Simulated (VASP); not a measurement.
# CaF2 (Fluorite): F into a neighbouring F vacancy, part 6 of 6

Aim: the barrier for one hop in CaF2 (Fluorite): F into a neighbouring F vacancy. The start is a cell from a database of measured crystal structures.

VASP 6.6.1; PBEsol; plane waves and PAW (Ca_pv, F).

So far. Step 3 (Relax the start): The run ended after 12 ionic steps, 1.248 eV below its first step, once the forces on the free atoms met EDIFFG = -0.05. Step 4 (Relax the end): The run ended after 12 ionic steps, 1.326 eV below its first step, once the forces on the free atoms met EDIFFG = -0.05.

### 5. Nudged elastic band (continued)

Parts of OUTCAR (step 5):

```text
NELECT = 256

 ion  position               nearest neighbor table
   1  0.001  0.001  0.000-  24 2.32  23 2.32  26 2.33  17 2.34  20 2.34  21 2.35  30 2.45  27 2.46
                             2 3.76   7 3.80   3 3.80   4 3.80   8 3.82   5 3.82  10 3.83  10 3.83
   2  0.001  0.001  0.328-  22 2.26  24 2.29  15 2.31  21 2.31  18 2.31  31 2.45  28 2.45  25 2.91
                             1 3.76   7 3.77   4 3.77   8 3.79   5 3.79  11 3.83  11 3.83   6 3.85
   3  0.998  0.998  0.672-  26 2.31  32 2.31  29 2.31  16 2.32  19 2.32  22 2.37  23 2.44  25 2.91
                             1 3.80   6 3.82   9 3.82   7 3.82   4 3.82  12 3.83  12 3.83   9 3.84
   4  0.999  0.496  0.002-  23 2.32  24 2.32  14 2.35  29 2.35  20 2.35  18 2.37  27 2.45  33 2.46
                             2 3.77   1 3.80   7 3.80  12 3.81   3 3.82   5 3.82  10 3.83  11 3.83
   5  0.984  0.508  0.336-  25 2.07  34 2.26  28 2.27  21 2.29  27 2.29  18 2.29  19 2.30   8 3.65
                            11 3.69   2 3.79  12 3.79   6 3.80   1 3.82   4 3.82   2 3.87   3 3.88
   6  0.004  0.499  0.664-  13 2.32  35 2.33  20 2.34  26 2.35  29 2.36  19 2.38  28 2.42  22 2.42
                            10 3.75  11 3.78   9 3.79  12 3.80   5 3.80   3 3.82   1 3.83   3 3.84
   7  0.496  0.999  0.002-  23 2.32  24 2.32  17 2.35  32 2.35  14 2.35  15 2.37  30 2.46  33 2.46
                             2 3.77   1 3.80   4 3.80  12 3.81   3 3.82   8 3.83  10 3.83  11 3.83
   8  0.508  0.985  0.336-  25 2.07  34 2.26  31 2.27  21 2.29  30 2.29  15 2.29  16 2.30   5 3.65
                            11 3.69  12 3.79   2 3.79   9 3.80   1 3.82   7 3.83   2 3.87   3 3.88
   9  0.499  0.004  0.664-  13 2.32  35 2.33  17 2.35  26 2.35  32 2.35  16 2.38  31 2.42  22 2.42
                            10 3.75  11 3.78   6 3.79   8 3.80  12 3.80   3 3.82   1 3.83   3 3.84
  10  0.507  0.507  0.986-  27 2.30  30 2.30  35 2.30  33 2.31  17 2.31  20 2.31  14 2.31  12 3.70
                             6 3.75   9 3.75   7 3.83   4 3.83   1 3.83   1 3.83   4 3.83   7 3.84
  11  0.503  0.503  0.339-  34 2.26  33 2.27  28 2.28  31 2.28  13 2.31  15 2.35  18 2.35   5 3.69
                             8 3.69  12 3.76   9 3.78   6 3.78   2 3.83   2 3.83   7 3.83   4 3.83
  12  0.496  0.497  0.670-  14 2.30  13 2.32  35 2.34  34 2.34  29 2.36  32 2.36  16 2.38  19 2.38
                            10 3.70  11 3.76   8 3.79   5 3.79   6 3.80   9 3.80   4 3.81   7 3.81
  13  0.375  0.375  0.585-  11 2.31   6 2.32   9 2.32  12 2.32
[...]
34  0.623  0.623  0.421-   5 2.26   8 2.26  11 2.26  12 2.34
  35  0.631  0.631  0.740-  10 2.30   9 2.33   6 2.33  12 2.34

  tangential force (eV/A)        -0.399332
  left and right image   0.614665  0.613394 A

  tangential force (eV/A)        -0.392901
  left and right image   0.617836  0.615949 A

 E-fermi :  -0.5414

 k-point     1 :       0.0000    0.0000    0.0000
  band No.  band energies     occupation
    ...
    124      -1.0721      2.00000
    125      -1.0637      2.00000
    126      -1.0286      2.00000
    127      -0.9698      2.00000
    128      -0.8353      2.00000
    129       5.9849      0.00000
    130       7.2855      0.00000
    131       7.4418      0.00000
    132       7.4520      0.00000
    133       7.5248      0.00000
    ...

 POSITION                                       TOTAL-FORCE (eV/Angst)
 -----------------------------------------------------------------------------------
     -0.00125     -0.00303      0.02949         0.013120      0.012718      0.003461
      2.66585      2.66469      0.04975         0.021617      0.020840      0.050530
     10.88013     10.87777     10.80512        -0.029288     -0.028566      0.054283
      2.71230      5.43300      8.09689        -0.002092     -0.018005      0.013654
      5.52081      8.02521      8.10587        -0.011218      0.024640     -0.012308
      8.09079      5.40376      2.73069         0.004123     -0.001278      0.010725
      5.43494      2.71052      8.09704        -0.019170     -0.002653      0.012939
      8.02653      5.51952      8.10599         0.025907     -0.012350     -0.012618
      5.40614      8.08839      2.73052        -0.002511      0.004816      0.011118
     10.72651     10.72467      5.51290        -0.005904     -0.006349     -0.002651
      5.49127      5.48999      5.44560         0.007115      0.006594      0.028409
      8.13516      8.13273      5.37190         0.000802      0.001844      0.017691
      6.78696      6.78461      4.05119        -0.004790     -0.004263      0.026205
      9.46300      9.46142      4.06532         0.001822      0.000339      0.013403
      6.80248      4.08930      6.75347        -0.035337      0.003359      0.036181
      9.46466      6.73615      6.73046         0.009498      0.015294      0.020168
     12.15871      9.45958      6.79336         0.001926     -0.012419      0.002854
      4.09057      6.80109      6.75307         0.003900     -0.035047      0.037613
      6.73853      9.46291      6.73049         0.014795      0.008257      0.021391
      9.46160     12.15680      6.79339        -0.013253      0.001220      0.002853
      6.76579      6.76451      9.52847         0.014243      0.013902     -0.022947
      9.43161      9.42992      9.67238        -0.008022     -0.008369     -0.004281
     12.24933     12.24719      9.39235         0.014497      0.015023     -0.003616
      1.34389      1.34221      1.37114         0.016417      0.016196      0.016584
[...]
-----------------------------------------------------------------------------------
    total drift:                                0.006688      0.005680     -0.026316

  FREE ENERGIE OF THE ION-ELECTRON SYSTEM (eV)
  ---------------------------------------------------
  free  energy   TOTEN  =      -212.2236099391 eV

  energy  without entropy=     -212.2236099391  energy(sigma->0) =     -212.22360994

  tangential force (eV/A)        -0.388982
  left and right image   0.621457  0.619134 A

[... 6 parts as in an earlier step ...]

[... 5 further parts left out ...]
```

The path, image by image:

```tsv
image	path (A)	energy (eV)	F25: x, y, z (Å)
0	0.000	0.0000	4.063, 4.063, 1.580
1	0.621	0.1787	4.057, 4.056, 2.122
2	1.241	0.3312	4.061, 4.059, 2.704
3	1.860	0.1778	4.066, 4.064, 3.285
4	2.481	0.0003	4.059, 4.059, 3.826
```

This step gave:

```yaml
electronic_cycles: 77
path_length_all_atoms_rigid_shifts_included: 2.481 Å
barrier: 0.3312 eV
barrier_in_the_reverse_direction: 0.3308 eV
barrier_from_a_spline_through_the_images: 0.3312 eV
reaction_energy: 3.31e-4 eV
```

What the program prints for this run, and its count of cycles, belong to image 1; the force that counts for the threshold is the band's, across the path.

### 6. Results

```yaml
hop: F into a neighbouring F vacancy
barrier: 0.331 eV
barrier_in_the_reverse_direction: 0.331 eV
barrier_from_a_spline_through_the_images: 0.331 eV
reaction_energy: 3.3e-4 eV
path_length_all_atoms_rigid_shifts_included: 2.48 Å
```

What this shows: The barrier is 0.33 eV forwards and 0.33 eV backwards. With an attempt frequency of 10¹³ per second, taken as a typical value, this barrier gives about 10^7 hops a second at 300 K. Both ends are alike and an image sits at the midpoint, which is the saddle if the path is symmetric. The band met its force threshold after 9 steps. Cell and mesh are small and were not tested. The band started on a straight line, so other routes may lie lower.

Wall times in the study that this comes from, which may hold more runs than are used here (VASP, PBEsol), all on 6 MPI ranks of AMD EPYC 9R14 (Zen 4), shared host:

| run | formula | atoms | charge | k-mesh | cutoff | runs | wall time |
| --- | --- | --- | --- | --- | --- | --- | --- |
| cell relaxation | CaF2 | 3 | 0 | 6×6×6 | 520 eV | 1 | 10 s |
| relaxation of atoms | Ca12F23 | 35 | +1 | 2×2×1 | 400 eV | 2 | 5.3 min each |
| nudged elastic band | Ca12F23 | 35 | +1 | 2×2×1 | 400 eV | 1 | 9.3 min |

[Lines on the potential files, build, host, timing and source positions are cut from VASP's logs without a mark.]

[Logs are printed without paths, hosts, clocks, repeated set-up lines and the standing remarks that a program may print on its own settings, such as how far it seeks lower states.]

[Hosts, paths, dates, database ids (printed as entryN), source tags and the programs' standing remarks are cut or masked in the printed files.]

[Runs that stopped without an error message from VASP are left out.]
